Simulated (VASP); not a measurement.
**Na2Te in VASP 6.6.1, single-point calculation**

INCAR

```
ISMEAR = -1
GGA = PE
LCHARG = .FALSE.
IBRION = -1
IVDW = 21
LASPH = .TRUE.
ENCUT = 520
SIGMA = 0.02
NBANDS = 17
NELM = 83
LREAL = .FALSE.
EDIFF = 1E-7
NSW = 0
PREC = Single
LWAVE = .FALSE.
ISIF = 2
```

KPOINTS

```
KPOINTS created by Atomic Simulation Environment
0
Gamma
6 6 6
0 0 0
```

POSCAR

```
Na Te
 1.0000000000000000
     0.0000000000000000    3.6390756048993977    3.6390756048993977
     3.6390756048993977   -0.0000000000000000    3.6390756048993977
     3.6390756048993977    3.6390756048993977   -0.0000000000000000
 Na  Te
   2   1
Cartesian
  1.8195378024496993  1.8195378024496993  1.8195378024496993
  5.4586134073490982  5.4586134073490982  5.4586134073490982
 -0.0000000000000000 -0.0000000000000000 -0.0000000000000000
```

The recommended PBE PAW datasets give the neutral cell 20 valence electrons.

Command

```
mpirun -np 1 vasp_std
```

Task: How does this run end, and what does it give?

Result: It converged. Results: gap between bands v and c on the k mesh 2.08 eV; least direct gap on the k mesh 2.08 eV; pressure 0.5 GPa. Band v is the last that the valence electrons fill when counted band by band, and c is the next.

OSZICAR

```
N       E                     dE             d eps       ncg     rms          rms(c)
DAV:   1     0.137302399094E+03    0.13730E+03   -0.98908E+03   544   0.110E+03
DAV:   2    -0.430775201486E+00   -0.13773E+03   -0.13431E+03   610   0.295E+02
DAV:   3    -0.875086223058E+01   -0.83201E+01   -0.82915E+01   684   0.791E+01
DAV:   4    -0.890034380369E+01   -0.14948E+00   -0.14942E+00   657   0.111E+01
DAV:   5    -0.890565100964E+01   -0.53072E-02   -0.53070E-02   772   0.195E+00    0.255E+00
DAV:   6    -0.860923583256E+01    0.29642E+00   -0.41129E-01   626   0.269E+00    0.161E+00
DAV:   7    -0.856580123603E+01    0.43435E-01   -0.24995E-01   638   0.177E+00    0.953E-01
DAV:   8    -0.857639385474E+01   -0.10593E-01   -0.18835E-02   567   0.952E-01    0.288E-01
DAV:   9    -0.857582087942E+01    0.57298E-03   -0.10101E-03   650   0.281E-01    0.102E-01
DAV:  10    -0.857633638856E+01   -0.51551E-03   -0.97526E-04   563   0.184E-01    0.448E-02
DAV:  11    -0.857636791742E+01   -0.31529E-04   -0.13633E-04   605   0.859E-02    0.911E-03
DAV:  12    -0.857637602424E+01   -0.81068E-05   -0.25522E-05   590   0.209E-02    0.695E-03
DAV:  13    -0.857637537536E+01    0.64888E-06   -0.23488E-06   656   0.659E-03    0.189E-03
DAV:  14    -0.857637540750E+01   -0.32142E-07   -0.24450E-07   647   0.200E-03
   1 F= -.88174170E+01 E0= -.88174170E+01  d E =-.107613E-11
```

On sound settings PBE gives a gap of 2.08 eV on its mesh and a pressure of 0.5 GPa for the intended cell.

Timing: the VASP run behind this (3 atoms in its input) took 41 s of wall time on one MPI rank of Intel Xeon Platinum 8488C. The host was shared with other jobs.
